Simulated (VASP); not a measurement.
## Osmium: energy above the lowest point against volume scale, fitted and tested on a withheld row

System: Osmium, 2 Os in the cell, space group P6_3/mmc. From the study “Osmium: structure and properties in VASP”.

Method: PBEsol; plane waves and PAW (Os) (VASP 6.6.1). Settings shared by all rows: PAW datasets (Os), PAW release PBE 64, 11×11×6 k-mesh, ENCUT 400 eV, ISMEAR 1, SIGMA 0.2 eV. Spin-orbit coupling is left out, and with elements this heavy it would split and shift bands near the Fermi level. The k-sampling is coarse for a metal, so the Fermi level, pressures and the shape of the cell carry errors. Modes at Γ alone can't show that the crystal is stable at other wave vectors. All values are for a static lattice at zero temperature.

Computed values, one withheld:

| volume scale | energy above the lowest point (meV/atom) |
| --- | --- |
| 0.94 | 78.37 |
| 0.96 | 33.50 |
| 0.98 | 8.10 |
| 1 | 0.00 |
| 1.02 | 7.30 |
| 1.04 | ? |
| 1.06 | 61.36 |

Q: What energy above the lowest point should the row at volume scale = 1.04 hold? Fit a suitable law to the other rows.

**Law.** Energy against volume follows the Birch–Murnaghan form, which is a polynomial in the Eulerian strain: third order, a cubic in t = (V/1)^(−2/3) − 1. In symbols, E = c0 + c1 t + c2 t² + c3 t³, with energy above the lowest point in meV/atom.

**Fit.** Least squares on 6 rows gives c0 = 0.0071273, c1 = 7.5352, c2 = 43195.7 and c3 = 19275.5.

| volume scale | t | computed | fit | computed − fit |
| --- | --- | --- | --- | --- |
| 0.94 | 0.042113 | 78.37 | 78.371 | -0.001 |
| 0.96 | 0.027588 | 33.50 | 33.497 | 0.003 |
| 0.98 | 0.01356 | 8.10 | 8.099 | 0.001 |
| 1 | 0 | 0.00 | 0.007 | -0.007 |
| 1.02 | -0.013115 | 7.30 | 7.295 | 0.005 |
| 1.06 | -0.038101 | 61.36 | 61.361 | -0.001 |

The slope vanishes at t = -8.72e-5, so the minimum lies at V = 1 × (1 + t)^(−3/2) = 1.

Shape and fractional positions are held, so this modulus can lie above that of a cell free to relax.

**Prediction.** At volume scale = 1.04, t = -0.025808, so the law predicts 28.253 meV/atom. The computed value is 28.27 meV/atom, 0.017 above the prediction. The row lies between fitted rows, so this is an interpolation. The miss is 4.4 times the rms residual of the fit, 0.004.

Measured cost of this study's runs, whether or not they are used above (VASP, SCF, PBEsol, Os, 2 atoms, k-mesh 11×11×6, cutoff 400 eV): 6 runs, 8 to 8.6 s each, on 2 MPI ranks of AMD EPYC 7R43 (Zen 3), shared host.

[Hosts, paths, dates, database ids (printed as entryN), source tags and the programs' standing remarks are cut or masked in the printed files.]

[A measured line is paired with the nearest computed mode of its activity, which favours agreement.]

[In band tables of VASP the shares of atoms and orbitals are scaled to a sum of 1 inside the atoms' spheres.]
